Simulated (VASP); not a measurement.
# MnO: DFT+U ground state, by Hubbard U and LDAUTYPE

MnO, Pmmn (no. 59), 4 atoms in the cell.

| Hubbard U (eV) | LDAUTYPE | Hund's J (eV) | Form of DFT+U | Gap (eV) | Largest site moment (muB) | Time (s) |
|---|---|---|---|---|---|---|
| Mn shell d, U 3.7 | 1 | 0.7 | Liechtenstein, U + J and J | 0.72 | 4.53 | 23 |
| Mn shell d, U 3 | 1 | – | Liechtenstein, J = 0 | 0.72 | 4.53 | 24 |
| Mn shell d, U 3.7 | 2 | 0.7 | Dudarev, U + J and J | 0.72 | 4.53 | 24 |
| Mn shell d, U 3 | 2 | – | Dudarev, U alone | 0.72 | 4.53 | 24 |
| Mn shell d, U 3, O shell p, U 2 | 2 | – | Dudarev, U on the anion p shell too | 0.79 | 4.53 | 24 |
| Mn shell d, U 3.7 | 4 | 0.7 | type 4, U + J and J | 0.41 | 4.46 | 29 |
| – | – | – | none | 0.00 | 4.21 | 29 |

Limits: The cell is the same for all forms and was relaxed for none; total energies under different U or different forms can't be compared; one set of starting moments was run, so another spin state or magnetic order may lie lower.

## Input of the first row

INCAR:
```
PREC = Accurate
ENCUT = 520
EDIFF = 1E-6
NELM = 200
ALGO = Normal
ISMEAR = 0
SIGMA = 0.05
LREAL = False
LASPH = True
LMAXMIX = 4
LORBIT = 11
LWAVE = False
LCHARG = False
GGA = CA
VOSKOWN = 1
ISPIN = 2
MAGMOM = 5 -5 0 0
ISIF = 2
AMIX = 0.2
BMIX = 1E-4
AMIX_MAG = 0.8
BMIX_MAG = 1E-4
LDAU = True
LDAUTYPE = 1
LDAUL = 2 -1
LDAUU = 3.7 0
LDAUJ = 0.7 0
LDAUPRINT = 1
```

KPOINTS:
```
k-points
0
Gamma
  7 5 7
```

POSCAR:
```
MnO
1.0
    3.1546052866      0.0000000000      0.0000000000
    0.0000000000      4.3970589100      0.0000000000
    0.0000000000      0.0000000000      3.0965936558
Mn O
2 2
Direct
    0.5000000000      0.0000000000      0.7282831900
    0.0000000000      0.5000000000      0.2717168100
    0.0000000000      0.0000000000      0.2362179100
    0.5000000000      0.5000000000      0.7637820900
```

Commands:
```
cat potpaw_LDA.64/Mn_pv/POTCAR potpaw_LDA.64/O/POTCAR > POTCAR
mpirun -np 4 vasp_std > vasp.out
```

Changes of the last row against the first:
```
- LDAU = True
- LDAUTYPE = 1
- LDAUL = 2 -1
- LDAUU = 3.7 0
- LDAUJ = 0.7 0
- LDAUPRINT = 1
```

VASP 6.6.1 took 23 s on 4 cores (Intel Xeon 6975P-C (Granite Rapids)), a shared host.
